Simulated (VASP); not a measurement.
# YS (Fm-3m) in VASP: single point with PBEsol

Aim: the single point of YS with PBEsol.

All numbers are computed with VASP 6.6.1; they aren't measurements. Logs are shortened: lines on timing, memory, paths and dates and some standing lists are left out, and cuts for length are marked.

## (1) Starting point

The structure is cubic, space group Fm-3m (No. 225). Conventional cell: a = 5.487 Å, b = 5.487 Å, c = 5.487 Å, α = 90.00°, β = 90.00°, γ = 90.00°. Around Y (site symmetry m-3m) lie 6 S at 2.74 Å. S (site symmetry m-3m) is surrounded by 6 Y at 2.74 Å.

## (2) Single point, PBEsol

The input, INCAR:

```
SYSTEM = YS
PREC     = Accurate       ! precision mode
ENCUT    = 520            ! plane-wave cutoff, eV
EDIFF    = 1E-6           ! SCF threshold, eV
ISMEAR   = -1             ! smearing method
SIGMA    = 0.05           ! smearing width, eV
LREAL    = .False.        ! projectors in reciprocal space
LASPH    = .True.         ! aspherical terms in the spheres
NELM     = 100            ! most SCF steps
ALGO     = Normal         ! electronic algorithm
ISIF     = 2              ! what is computed and relaxed
LWAVE    = .False.        ! write WAVECAR
LCHARG   = .True.         ! write CHGCAR
GGA      = PS             ! functional
LELF     = .True.         ! ELF
LVHAR    = .True.       
NBANDS   = 16             ! bands
```

The input, KPOINTS:

```
Automatic mesh
0
Gamma
  7 7 7
  0 0 0
```

The input, POSCAR:

```
YS
1.0
    0.0000000000      2.7436500000      2.7436500000
    2.7436500000      0.0000000000      2.7436500000
    2.7436500000      2.7436500000      0.0000000000
Y S
1 1
Direct
    0.5000000000      0.5000000000      0.5000000000
    0.0000000000      0.0000000000      0.0000000000
```

Potentials or basis: VASP PAW PBE potentials, release 64 (Y_sv, S).

Command:

```console
$ cat potpaw_PBE.64/Y_sv/POTCAR potpaw_PBE.64/S/POTCAR > POTCAR
$ mpirun -np 1 vasp_std > vasp.out
```

OUTCAR:

```text
SYSTEM = YS
   PREC = Accurate
   ENCUT = 520
   EDIFF = 1E-6
   ISMEAR = -1
   LREAL = .False.
   LASPH = .True.
   NELM = 100
   ISIF = 2
   GGA = PS

 ion  position               nearest neighbor table
   1  0.500  0.500  0.500-   2 2.74   2 2.74   2 2.74   2 2.74   2 2.74   2 2.74
   2  0.000  0.000  0.000-   1 2.74   1 2.74   1 2.74   1 2.74   1 2.74   1 2.74

  LATTYP: Found a face centered cubic cell.
 ALAT       =     5.4873000000

  Lattice vectors:

 A1 = (   0.0000000000,   2.7436500000,   2.7436500000)
 A2 = (   2.7436500000,   0.0000000000,   2.7436500000)
 A3 = (   2.7436500000,   2.7436500000,   0.0000000000)

Analysis of symmetry for initial positions (statically):
=====================================================================
 Subroutine PRICEL returns:
 Original cell was already a primitive cell.

 Routine SETGRP: Setting up the symmetry group for a
 face centered cubic supercell.

 Subroutine GETGRP returns: Found 48 space group operations
 (whereof 48 operations were pure point group operations)
 out of a pool of 48 trial point group operations.

The static configuration has the point symmetry O_h .

Analysis of symmetry for dynamics (positions and initial velocities):
=====================================================================
 Subroutine PRICEL returns:
 Original cell was already a primitive cell.

 Routine SETGRP: Setting up the symmetry group for a
 face centered cubic supercell.

 Subroutine GETGRP returns: Found 48 space group operations
 (whereof 48 operations were pure point group operations)
 out of a pool of 48 trial point group operations.

The dynamic configuration has the point symmetry O_h .

 Subroutine INISYM returns: Found 48 space group operations
 (whereof 48 operations are pure point group operations),
 and found     1 'primitive' translations

----------------------------------------------------------------------------------------

                                     Primitive cell

  volume of cell :      41.3063

  direct lattice vectors                    reciprocal lattice vectors
     0.000000000  2.743650000  2.743650000    -0.182238988  0.182238988  0.182238988
     2.743650000  0.000000000  2.743650000     0.182238988 -0.182238988  0.182238988
     2.743650000  2.743650000  0.000000000     0.182238988  0.182238988 -0.182238988

  length of vectors
[... 76 lines left out ...]
   NELM   =    100;   NELMIN=  2; NELMDL= -5     # of ELM steps
   EDIFF  = 0.1E-05   stopping-criterion for ELM
   LREAL  =      F    real-space projection
   EDIFFG = 0.1E-04   stopping-criterion for IOM
   NSW    =      0    number of steps for IOM
   IBRION =     -1    ionic relax: 0-MD 1-quasi-New 2-CG
   NFREE  =      0    steps in history (QN), initial steepest desc. (CG)
   ISIF   =      2    stress and relaxation
   ISYM   =      2    0-nonsym 1-usesym 2-fastsym
   POTIM  = 0.5000    time-step for ionic-motion
   TEBEG  =    0.0;   TEEND  =   0.0 temperature during run
   PSTRESS=    0.0 pullay stress
   NELECT =      17.0000    total number of electrons
   NUPDOWN=      -1.0000    fix difference up-down
   EMIN   =  10.00;   EMAX   =-10.00  energy-range for DOS
   EFERMI =   0.00;   METHOD = LEGACY
   ISMEAR =    -1;   SIGMA  =   0.05  broadening in eV -4-tet -1-fermi 0-gaus
   EFERMI_NEDOS =   21; number of points for ismear=-14 and -15
   IALGO  =     38    algorithm
   IMIX   =      4    mixing-type and parameters
     AMIX     =   0.40;   BMIX     =  1.00
     AMIX_MAG =   1.60;   BMIX_MAG =  1.00
  volume/ion in A,a.u.               =      20.65       139.37
  Fermi-wavevector in a.u.,A,eV,Ry     =   1.217734  2.301184 20.175754  1.482876
  Thomas-Fermi vector in A             =   2.353044
   LORBIT       =      0    0 simple, 1 ext, 2 COOP (PROOUT), +10 PAW based schemes
   GGA     = PS    functional components
   LHFCALC =     F    Hartree Fock is set to
   AEXX    =    0.0000 exact exchange contribution
   IVDW    =     0    specifies the selected vdW correction
   LEPSILON=     F    determine dielectric tensor
   LRPA    =     F    only Hartree local field effects (RPA)
 non-spin polarized calculation
  energy-cutoff  :      520.00
  volume of cell :       41.31
 maximum number of plane-waves:      1139
 NGX is ok and might be reduce to    30
   NGX = 15   NGY = 15   NGZ = 15

 number of electron      16.9999999 magnetization

 Free energy of the ion-electron system (eV)
  ---------------------------------------------------
  ext. energy  EPLUGINS =         0.00000000
  ---------------------------------------------------
  free energy    TOTEN  =       -15.46511249 eV

  energy without entropy =      -15.45605393  energy(sigma->0) =      -15.46058321

 E-fermi :   6.8760     XC(G=0): -10.6853

 val. band max:        6.7358379988   @ k =   0.1429   0.0000   0.0000
 cond. band min:       6.9331470040   @ k =   0.4286   0.1429   0.0000
 fundamental gap:      0.1973090052
 Fermi energy:         6.8760333407

 k-point     1 :       0.0000    0.0000    0.0000
  band No.  band energies     occupation
      1     -36.5166      2.00000
      2     -16.4751      2.00000
      3     -16.4751      2.00000
      4     -16.4751      2.00000
      5      -8.3598      2.00000
      6       3.3441      2.00000
[... 357 lines left out ...]
      3     -16.7150      2.00000
      4     -16.5942      2.00000
      5      -7.4126      2.00000
      6       1.0294      2.00000
[... 8 lines left out ...]
     15      14.4851      0.00000
     16      14.8777      0.00000

------------------------ aborting loop because EDIFF is reached ----------------------------------------

  FORCE on cell =-STRESS in cart. coord.  units (eV):
  Direction    XX          YY          ZZ          XY          YZ          ZX
  --------------------------------------------------------------------------------------
  -------------------------------------------------------------------------------------
  Total       -0.3794463     -0.3794463     -0.3794463      0.0000000      0.0000000     -0.0000000
  in kB      -14.7178652    -14.7178652    -14.7178652      0.0000000      0.0000000     -0.0000000
  external PRESSURE =     -14.7178652 kB  Pullay stress =       0.0000000 kB

 VOLUME and BASIS-vectors are now :
 -----------------------------------------------------------------------------
  energy-cutoff  :      520.00
  volume of cell :       41.31
      direct lattice vectors                 reciprocal lattice vectors
     0.000000000  2.743650000  2.743650000    -0.182238988  0.182238988  0.182238988
     2.743650000  0.000000000  2.743650000     0.182238988 -0.182238988  0.182238988
     2.743650000  2.743650000  0.000000000     0.182238988  0.182238988 -0.182238988

 POSITION                                       TOTAL-FORCE (eV/Angst)
 -----------------------------------------------------------------------------------
      2.74365      2.74365      2.74365         0.000000      0.000000      0.000000
      0.00000      0.00000      0.00000        -0.000000     -0.000000     -0.000000
 -----------------------------------------------------------------------------------
    total drift:                                0.000000     -0.000000      0.000000

  FREE ENERGIE OF THE ION-ELECTRON SYSTEM (eV)
  ---------------------------------------------------
  free  energy   TOTEN  =       -15.4651124857 eV

  energy  without entropy=      -15.4560539318  energy(sigma->0) =      -15.46058321
```

OSZICAR:

```text
N       E                     dE             d eps       ncg     rms          rms(c)
DAV:   1     0.621783239376E+02    0.62178E+02   -0.76944E+03   640   0.949E+02
DAV:   2    -0.121208893485E+02   -0.74299E+02   -0.70671E+02   872   0.226E+02
DAV:   3    -0.161316373017E+02   -0.40107E+01   -0.39829E+01   992   0.388E+01
DAV:   4    -0.162197108034E+02   -0.88074E-01   -0.88039E-01   752   0.549E+00
DAV:   5    -0.162220367988E+02   -0.23260E-02   -0.23260E-02   928   0.678E-01    0.269E+01
DAV:   6    -0.155303957536E+02    0.69164E+00   -0.91706E-01   728   0.615E+00    0.196E+01
DAV:   7    -0.154778609458E+02    0.52535E-01   -0.42722E-01   936   0.412E+00    0.601E+00
DAV:   8    -0.154659869544E+02    0.11874E-01   -0.85889E-02   736   0.186E+00    0.498E-01
DAV:   9    -0.154652158063E+02    0.77115E-03   -0.63461E-03   760   0.538E-01    0.215E-01
DAV:  10    -0.154651124614E+02    0.10334E-03   -0.37218E-04   832   0.161E-01    0.140E-01
DAV:  11    -0.154651184991E+02   -0.60377E-05   -0.11765E-04   816   0.772E-02    0.977E-02
DAV:  12    -0.154651127063E+02    0.57927E-05   -0.26504E-05   768   0.387E-02    0.288E-02
DAV:  13    -0.154651124857E+02    0.22060E-06   -0.15164E-06   544   0.986E-03
   1 F= -.15465112E+02 E0= -.15460583E+02  d E =-.905855E-02
```

stdout:

```text
POSCAR found type information on POSCAR Y S
 POSCAR found :  2 types and       2 ions
 scaLAPACK will be used
 -----------------------------------------------------------------------------
|                                                                             |
|                                                                             |
|     You enforced a specific xc type in the INCAR file but a different       |
|     I HOPE YOU KNOW WHAT YOU ARE DOING!                                     |
|                                                                             |
 -----------------------------------------------------------------------------

 LDA part: xc-table for (Slater+PW92), standard interpolation
 POSCAR, INCAR and KPOINTS ok, starting setup
 FFT: planning ... GRIDC
 FFT: planning ... GRID_SOFT
 FFT: planning ... GRID
 WAVECAR not read
 entering main loop
```

It took 11 s on 1 thread of Intel Xeon 6975P-C (Granite Rapids), shared host; peak memory 0.18 GiB.

Results:

```
Free energy            : -15.4651 eV
Pressure               : -1.5 GPa
Band gap on the k mesh : none (metal or under the smearing width)
```

Caveat: the PAW data sets were made with another functional, which shifts forces and pressure a little.
